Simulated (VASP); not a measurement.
# Si in VASP: a series of runs

Si is run at these levels: PBE; tasks: single point.

All numbers are computed with VASP 6.6.1; they aren't measurements. Logs are shortened: lines on timing, memory, paths and dates and some standing lists are left out, and cuts for length are marked.

**1. The cell of the first run**

The structure is hexagonal, space group P6/mmm (No. 191). Conventional cell: a = 2.527 Å, b = 2.527 Å, c = 2.373 Å, α = 90.00°, β = 90.00°, γ = 120.00°. Si (site symmetry 6/mmm) has 8 Si at 2.37 to 2.53 Å within 3.1 Å.

**2. Single point, PBE**

File INCAR:

```
PREC     = Accurate       # precision mode
ENCUT    = 520            # plane-wave cutoff, eV
EDIFF    = 1E-6           # SCF threshold, eV
ISMEAR   = -1             # smearing method
SIGMA    = 0.15           # smearing width, eV
LREAL    = False          # projectors in reciprocal space
LASPH    = True           # aspherical terms in the spheres
NELM     = 60             # most SCF steps
ALGO     = Normal         # electronic algorithm
ISIF     = 2              # what is computed and relaxed
LWAVE    = False          # write WAVECAR
LCHARG   = False          # write CHGCAR
GGA      = PE             # functional
NBANDS   = 8              # bands
```

File KPOINTS:

```
Automatic mesh
0
Gamma
  16 16 14
```

File POSCAR:

```
Si
1.0
    2.5270000000      0.0000000000      0.0000000000
   -1.2635000000      2.1884460000      0.0000000000
    0.0000000000      0.0000000000      2.3730000000
Si
1
Direct
    0.0000000000      0.0000000000      0.0000000000
```

Potentials or basis: VASP PAW PBE potentials, release 64 (Si).

Run with:

```sh
cat potpaw_PBE.64/Si/POTCAR > POTCAR
mpirun -np 1 vasp_std > vasp.out
```

OUTCAR:

```text
PREC = Accurate
   ENCUT = 520
   EDIFF = 1E-6
   ISMEAR = -1
   LREAL = False
   LASPH = True
   NELM = 60
   ISIF = 2
   GGA = PE

 ion  position               nearest neighbor table
   1  0.000  0.000  0.000-

  LATTYP: Found a hexagonal cell.
 ALAT       =     2.5270000000
 C/A-ratio  =     0.9390581717

  Lattice vectors:

 A1 = (   2.5270000000,   0.0000000000,   0.0000000000)
 A2 = (  -1.2635000000,   2.1884460000,   0.0000000000)
 A3 = (   0.0000000000,   0.0000000000,   2.3730000000)

Analysis of symmetry for initial positions (statically):
=====================================================================
 Subroutine PRICEL returns:
 Original cell was already a primitive cell.

 Routine SETGRP: Setting up the symmetry group for a
 hexagonal supercell.

 Subroutine GETGRP returns: Found 24 space group operations
 (whereof 24 operations were pure point group operations)
 out of a pool of 24 trial point group operations.

The static configuration has the point symmetry D_6h.

Analysis of symmetry for dynamics (positions and initial velocities):
=====================================================================
 Subroutine PRICEL returns:
 Original cell was already a primitive cell.

 Routine SETGRP: Setting up the symmetry group for a
 hexagonal supercell.

 Subroutine GETGRP returns: Found 24 space group operations
 (whereof 24 operations were pure point group operations)
 out of a pool of 24 trial point group operations.

The dynamic configuration has the point symmetry D_6h.

 Subroutine INISYM returns: Found 24 space group operations
 (whereof 24 operations are pure point group operations),
 and found     1 'primitive' translations

----------------------------------------------------------------------------------------

                                     Primitive cell

  volume of cell :      13.1232

  direct lattice vectors                    reciprocal lattice vectors
     2.527000000  0.000000000  0.000000000     0.395726157  0.228472624  0.000000000
    -1.263500000  2.188446000  0.000000000     0.000000000  0.456945248  0.000000000
     0.000000000  0.000000000  2.373000000     0.000000000  0.000000000  0.421407501

  length of vectors
     2.527000000  2.526999831  2.373000000     0.456945217  0.456945248  0.421407501

  position of ions in fractional coordinates (direct lattice)
     0.000000000  0.000000000  0.000000000

  ion indices of the primitive-cell ions
   primitive index   ion index
                 1           1

----------------------------------------------------------------------------------------

 KPOINTS: Automatic mesh

Automatic generation of k-mesh.
 Grid dimensions read from file:
 generate k-points for:   16   16   14

 Generating k-lattice:

  Cartesian coordinates                     Fractional coordinates (reciprocal lattice)
     0.024732885  0.014279539  0.000000000     0.062500000  0.000000000  0.000000000
     0.000000000  0.028559078  0.000000000     0.000000000  0.062500000  0.000000000
     0.000000000  0.000000000  0.030100536     0.000000000  0.000000000  0.071428571

  Length of vectors
     0.028559076  0.028559078  0.030100536

  Shift w.r.t. Gamma in fractional coordinates (k-lattice)
     0.000000000  0.000000000  0.000000000

 Subroutine IBZKPT returns following result:
 ===========================================

 Found    240 irreducible k-points:

 Following reciprocal coordinates:
            Coordinates               Weight
  0.000000  0.000000  0.000000      1.000000
  0.062500  0.000000  0.000000      6.000000
  0.125000  0.000000  0.000000      6.000000
  0.187500  0.000000  0.000000      6.000000
  0.250000  0.000000  0.000000      6.000000
  0.312500  0.000000  0.000000      6.000000
[... 16 lines left out ...]
  0.187500  0.187500  0.000000      6.000000
  0.250000  0.187500  0.000000     12.000000
 [... further k-points ...]
   k-points           NKPTS =    240   k-points in BZ     NKDIM =    240   number of bands    NBANDS=      8
   number of dos      NEDOS =    301   number of ions     NIONS =      1
   total plane-waves  NPLWV =   7200
   dimension x,y,z NGX =    20 NGY =   20 NGZ =   18
   dimension x,y,z NGXF=    40 NGYF=   40 NGZF=   36
   ions per type =               1
   NGX,Y,Z   is equivalent  to a cutoff of  13.16, 13.16, 12.61 a.u.
   NGXF,Y,Z  is equivalent  to a cutoff of  26.32, 26.32, 25.22 a.u.
 SYSTEM =  unknown system
   PREC   = accura    normal or accurate (medium, high low for compatibility)
   ISTART =      0    job   : 0-new  1-cont  2-samecut
   ICHARG =      2    charge: 1-file 2-atom 10-const
   ISPIN  =      1    spin polarized calculation?
   LNONCOLLINEAR =      F non collinear calculations
   LSORBIT =      F    spin-orbit coupling
   LASPH  =      T    aspherical Exc in radial PAW
   ENCUT  =  520.0 eV  38.22 Ry    6.18 a.u.   4.70  4.70  4.41*2*pi/ulx,y,z
   NELM   =     60;   NELMIN=  2; NELMDL= -5     # of ELM steps
   EDIFF  = 0.1E-05   stopping-criterion for ELM
   LREAL  =      F    real-space projection
   EDIFFG = 0.1E-04   stopping-criterion for IOM
   NSW    =      0    number of steps for IOM
   IBRION =     -1    ionic relax: 0-MD 1-quasi-New 2-CG
   NFREE  =      0    steps in history (QN), initial steepest desc. (CG)
   ISIF   =      2    stress and relaxation
   ISYM   =      2    0-nonsym 1-usesym 2-fastsym
   POTIM  = 0.5000    time-step for ionic-motion
   TEBEG  =    0.0;   TEEND  =   0.0 temperature during run
   PSTRESS=    0.0 pullay stress
   NELECT =       4.0000    total number of electrons
   NUPDOWN=      -1.0000    fix difference up-down
   EMIN   =  10.00;   EMAX   =-10.00  energy-range for DOS
   EFERMI =   0.00;   METHOD = LEGACY
   ISMEAR =    -1;   SIGMA  =   0.15  broadening in eV -4-tet -1-fermi 0-gaus
   EFERMI_NEDOS =   21; number of points for ismear=-14 and -15
   IALGO  =     38    algorithm
   IMIX   =      4    mixing-type and parameters
     AMIX     =   0.40;   BMIX     =  1.00
     AMIX_MAG =   1.60;   BMIX_MAG =  1.00
  volume/ion in A,a.u.               =      13.12        88.56
  Fermi-wavevector in a.u.,A,eV,Ry     =   1.101747  2.082000 16.515385  1.213847
  Thomas-Fermi vector in A             =   2.238179
   LORBIT       =      0    0 simple, 1 ext, 2 COOP (PROOUT), +10 PAW based schemes
   GGA     = PE    functional components
   LHFCALC =     F    Hartree Fock is set to
   AEXX    =    0.0000 exact exchange contribution
   IVDW    =     0    specifies the selected vdW correction
   LEPSILON=     F    determine dielectric tensor
   LRPA    =     F    only Hartree local field effects (RPA)
 non-spin polarized calculation
  energy-cutoff  :      520.00
  volume of cell :       13.12
 maximum number of plane-waves:       369
 NGX is ok and might be reduce to    20
   NGX =  9   NGY =  9   NGZ =  9

 number of electron       4.0000000 magnetization

 Free energy of the ion-electron system (eV)
  ---------------------------------------------------
  ext. energy  EPLUGINS =         0.00000000
  ---------------------------------------------------
  free energy    TOTEN  =        -5.01679313 eV

  energy without entropy =       -4.98980494  energy(sigma->0) =       -5.00329904

 E-fermi :  11.2163     XC(G=0): -11.5262

 val. band max:       11.1998640141   @ k =   0.3750   0.1250   0.5000
 cond. band min:      11.2384253978   @ k =   0.2500   0.1875   0.0714
 fundamental gap:      0.0385613837
 Fermi energy:        11.2163284985

 k-point     1 :       0.0000    0.0000    0.0000
  band No.  band energies     occupation
      1      -3.9706      2.00000
      2      18.7992      0.00000
      3      20.1018      0.00000
      4      22.8006      0.00000
      5      22.8006      0.00000
      6      23.9107      0.00000
      7      23.9107      0.00000
      8      29.5254      0.00000

 k-point     2 :       0.0625    0.0000    0.0000
  band No.  band energies     occupation
      1      -3.8523      2.00000
      2      18.4643      0.00000
      3      20.2003      0.00000
      4      21.5106      0.00000
      5      21.7457      0.00000
      6      24.2907      0.00000
      7      25.1683      0.00000
      8      30.7981      0.00000

 k-point     3 :       0.1250    0.0000    0.0000
  band No.  band energies     occupation
      1      -3.4979      2.00000
      2      17.0598      0.00000
      3      20.1473      0.00000
      4      20.4771      0.00000
      5      20.4956      0.00000
      6      24.4745      0.00000
      7      27.0424      0.00000
      8      33.1775      0.00000

 k-point     4 :       0.1875    0.0000    0.0000
  band No.  band energies     occupation
      1      -2.9089      2.00000
      2      14.7333      0.00000
      3      19.3827      0.00000
      4      19.4518      0.00000
      5      20.9873      0.00000
      6      24.7438      0.00000
      7      29.1379      0.00000
      8      34.6598      0.00000

 k-point     5 :       0.2500    0.0000    0.0000
  band No.  band energies     occupation
      1      -2.0876      2.00000
      2      12.2200      0.00248
      3      18.4837      0.00000
      4      18.9289      0.00000
      5      21.6740      0.00000
      6      25.3013      0.00000
      7      31.4160      0.00000
      8      33.8133      0.00000

 k-point     6 :       0.3125    0.0000    0.0000
  band No.  band energies     occupation
      1      -1.0373      2.00000
      2       9.7787      1.99986
      3      17.7839      0.00000
      4      18.4696      0.00000
      5      22.5523      0.00000
      6      26.1714      0.00000
      7      31.8292      0.00000
      8      33.8341      0.00000

 k-point     7 :       0.3750    0.0000    0.0000
  band No.  band energies     occupation
      1       0.2372      2.00000
      2       7.4871      2.00000
      3      17.2841      0.00000
      4      18.1041      0.00000
      5      23.6129      0.00000
      6      27.3170      0.00000
      7      29.9347      0.00000
      8      34.0687      0.00000
[... 133 lines left out ...]
 k-point    20 :       0.3125    0.1250    0.0000
  band No.  band energies     occupation
      1       0.5837      2.00000
      2       7.8175      2.00000
      3      13.0375      0.00001
      4      22.4076      0.00000
      5      23.8984      0.00000
      6      27.7727      0.00000
      7      30.1697      0.00000
      8      33.3594      0.00000

 k-point    21 :       0.3750    0.1250    0.0000
  band No.  band energies     occupation
      1       2.0722      2.00000
      2       5.7143      2.00000
      3      12.7218      0.00009
      4      22.3260      0.00000
      5      25.0901      0.00000
      6      28.4999      0.00000
      7      29.0355      0.00000
      8      32.6114      0.00000

 k-point    22 :       0.4375    0.1250    0.0000
  band No.  band energies     occupation
      1       3.5948      2.00000
      2       3.9858      2.00000
      3      12.6166      0.00018
      4      22.2898      0.00000
      5      25.9707      0.00000
      6      27.4553      0.00000
      7      30.0142      0.00000
      8      31.5478      0.00000

 k-point    23 :       0.1875    0.1875    0.0000
  band No.  band energies     occupation
      1      -0.8045      2.00000
      2      11.4554      0.33778
      3      12.0229      0.00920
      4      22.7462      0.00000
      5      23.3929      0.00000
      6      27.0842      0.00000
      7      30.3538      0.00000
      8      32.6009      0.00000

 k-point    24 :       0.2500    0.1875    0.0000
  band No.  band energies     occupation
      1       0.3535      2.00000
      2       9.3354      1.99999
      3      11.1324      1.27283
      4      23.7085      0.00000
      5      24.1344      0.00000
      6      27.9112      0.00000
      7      31.1848      0.00000
      8      31.6932      0.00000

 [... further k-points ...]
[... 5 lines left out ...]
  --------------------------------------------------------------------------------------
  -------------------------------------------------------------------------------------
  Total        1.7015868      1.7015865      1.6816406      0.0000000      0.0000000      0.0000000
  in kB      207.7427449    207.7427078    205.3075606      0.0000000      0.0000000      0.0000000
  external PRESSURE =     206.9310044 kB  Pullay stress =       0.0000000 kB

 VOLUME and BASIS-vectors are now :
 -----------------------------------------------------------------------------
  energy-cutoff  :      520.00
  volume of cell :       13.12
      direct lattice vectors                 reciprocal lattice vectors
     2.527000000  0.000000000  0.000000000     0.395726157  0.228472624  0.000000000
    -1.263500000  2.188446000  0.000000000     0.000000000  0.456945248  0.000000000
     0.000000000  0.000000000  2.373000000     0.000000000  0.000000000  0.421407501

 POSITION                                       TOTAL-FORCE (eV/Angst)
 -----------------------------------------------------------------------------------
      0.00000      0.00000      0.00000        -0.000000      0.000000      0.000000
 -----------------------------------------------------------------------------------
    total drift:                               -0.000000     -0.000000      0.000000

  FREE ENERGIE OF THE ION-ELECTRON SYSTEM (eV)
  ---------------------------------------------------
  free  energy   TOTEN  =        -5.0167931268 eV

  energy  without entropy=       -4.9898049448  energy(sigma->0) =       -5.00329904
```

Run time: 11 s. Hardware: 1 thread of Intel Xeon 6975P-C (Granite Rapids), shared host; peak memory 0.12 GiB.

What came out:

```
Free energy            : -5.0168 eV
Pressure               : 20.7 GPa
Band gap on the k mesh : zero (band 2 reaches 18.80 eV, above the bottom of band 3 at 6.67 eV)
```

Levels at points of the mesh, in eV from the Fermi level:
```
           k point  band 1  band 2  band 3  band 4  band 5  band 6
(0.00, 0.00, 0.00)  -15.19    7.58    8.89   11.58   11.58   12.69
(0.50, 0.00, 0.00)   -7.97   -7.57    5.67    6.57   14.52   15.91
(0.00, 0.00, 0.50)   -9.67   -8.02   15.74   15.74   15.88   15.88
(0.50, 0.00, 0.50)   -3.20   -2.34   -1.50    0.95    9.92   12.84
```

**3. Single point, PBE**

File INCAR:

```
  PREC = Accurate
  ENCUT = 520
  EDIFF = 1E-6
  ISMEAR = -1
  SIGMA = 0.15
  LREAL = F
  LASPH = T
  NELM = 100
  ALGO = Normal
  ISIF = 2
  LWAVE = F
  LCHARG = F
  GGA = PE
  NBANDS = 8
```

KPOINTS is that of step 2.

File POSCAR:

```
Si
1.0
    2.5270000000     -0.0379050000     -0.0379050000
   -1.2963266900      2.2073985000     -0.0138741900
   -0.0355950000     -0.0355950000      2.3730000000
Si
1
Direct
    0.0000000000      0.0000000000      0.0000000000
```

Potentials or basis: VASP PAW PBE potentials, release 64 (Si).

Run with:

```sh
cat potpaw_PBE.64/Si/POTCAR > POTCAR
mpirun -np 1 vasp_std > vasp.out
```

Run time: 66 s. Hardware: 1 thread of Intel Xeon 6975P-C (Granite Rapids), shared host; peak memory 0.25 GiB.

The run converged. Its results:

```
Free energy            : -5.0074 eV
Pressure               : 20.8 GPa
Band gap on the k mesh : zero (band 2 reaches 18.83 eV, above the bottom of band 3 at 6.71 eV)
```

Stress tensor (GPa, compression positive):
```
20.69  1.47  2.65
 1.47 20.89  2.70
 2.65  2.70 20.88
```

Levels at points of the mesh, in eV from the Fermi level:
```csv
k point,band 1,band 2,band 3,band 4,band 5,band 6
"(0.00, 0.00, 0.00)",-15.20,7.60,8.90,11.20,11.96,12.15
"(0.50, 0.00, 0.00)",-7.68,-7.47,5.09,6.21,14.53,15.72
"(0.00, 0.50, 0.00)",-7.96,-7.57,5.69,6.59,14.41,15.78
"(0.50, 0.50, 0.00)",-8.25,-7.66,6.29,6.95,14.29,15.86
"(0.00, 0.00, 0.50)",-9.67,-8.03,15.12,15.45,16.08,16.15
"(0.50, 0.00, 0.50)",-3.32,-1.89,-1.30,1.19,9.33,12.29
"(0.00, 0.50, 0.50)",-3.34,-2.19,-1.55,1.02,9.87,12.55
"(0.50, 0.50, 0.50)",-3.30,-2.53,-1.81,0.86,10.40,12.86
```

**4. Single point, PBE**

File INCAR:

```
PREC = Accurate
ENCUT = 520
EDIFF = 1E-6
ISMEAR = -1
SIGMA = 0.15
LREAL = False
LASPH = True
NELM = 100
ALGO = Normal
ISIF = 2
LWAVE = False
LCHARG = False
GGA = PE
NBANDS = 8
```

File KPOINTS:

```
regular mesh
0
Gamma
  16 16 14
```

File POSCAR:

```
Si
1.0
    2.5270000000     -0.0189525000     -0.0189525000
   -1.2799133450      2.1979222500     -0.0069370950
   -0.0177975000     -0.0177975000      2.3730000000
Si
1
Direct
    0.0000000000      0.0000000000      0.0000000000
```

Run with:

```sh
cat potpaw_PBE.64/Si/POTCAR > POTCAR
mpirun -np 1 vasp_std > vasp.out
```

It took 52 s on 1 thread of Intel Xeon 6975P-C (Granite Rapids), shared host; peak memory 0.25 GiB.

It converged, with:

```
Free energy            : -5.0145 eV
Pressure               : 20.7 GPa
Band gap on the k mesh : zero (band 2 reaches 18.81 eV, above the bottom of band 3 at 6.68 eV)
```

Stress tensor (GPa, compression positive):
```
20.75  0.58  1.35
 0.58 20.80  1.35
 1.35  1.35 20.62
```

Levels at points of the mesh, in eV from the Fermi level:
```csv
k point,band 1,band 2,band 3,band 4,band 5
"(0.00, 0.00, 0.00)",-15.19,7.59,8.89,11.39,11.77
"(0.50, 0.00, 0.00)",-7.83,-7.52,5.38,6.39,14.58
"(0.00, 0.50, 0.00)",-7.96,-7.57,5.67,6.58,14.49
"(0.50, 0.50, 0.00)",-8.11,-7.62,5.97,6.75,14.40
"(0.00, 0.00, 0.50)",-9.67,-8.03,15.44,15.68,15.98
"(0.50, 0.00, 0.50)",-3.22,-2.16,-1.37,1.04,9.62
"(0.00, 0.50, 0.50)",-3.24,-2.30,-1.51,0.97,9.90
"(0.50, 0.50, 0.50)",-3.25,-2.44,-1.66,0.91,10.19
```

**5. The runs side by side**

```csv
cell,gap on the mesh (eV),pressure (GPa)
"a = 2.527, b = 2.527, c = 2.373 Å, angles 90.0, 90.0, 120.0°, 1 atom",none,20.7
"a = 2.528, b = 2.560, c = 2.374 Å, angles 90.6, 91.7, 121.3°, 1 atom",none,20.8
"a = 2.527, b = 2.543, c = 2.373 Å, angles 90.3, 90.9, 120.6°, 1 atom",none,20.7
```

Alike in all rows: task single point; level PBE; potentials or basis VASP PAW PBE potentials, release 64 (Si); no spin polarisation; k mesh 16 × 16 × 14; cutoff (eV) 520; smearing fermi-dirac 0.15 eV.

Absolute energies hang on the potentials; compare differences alone.
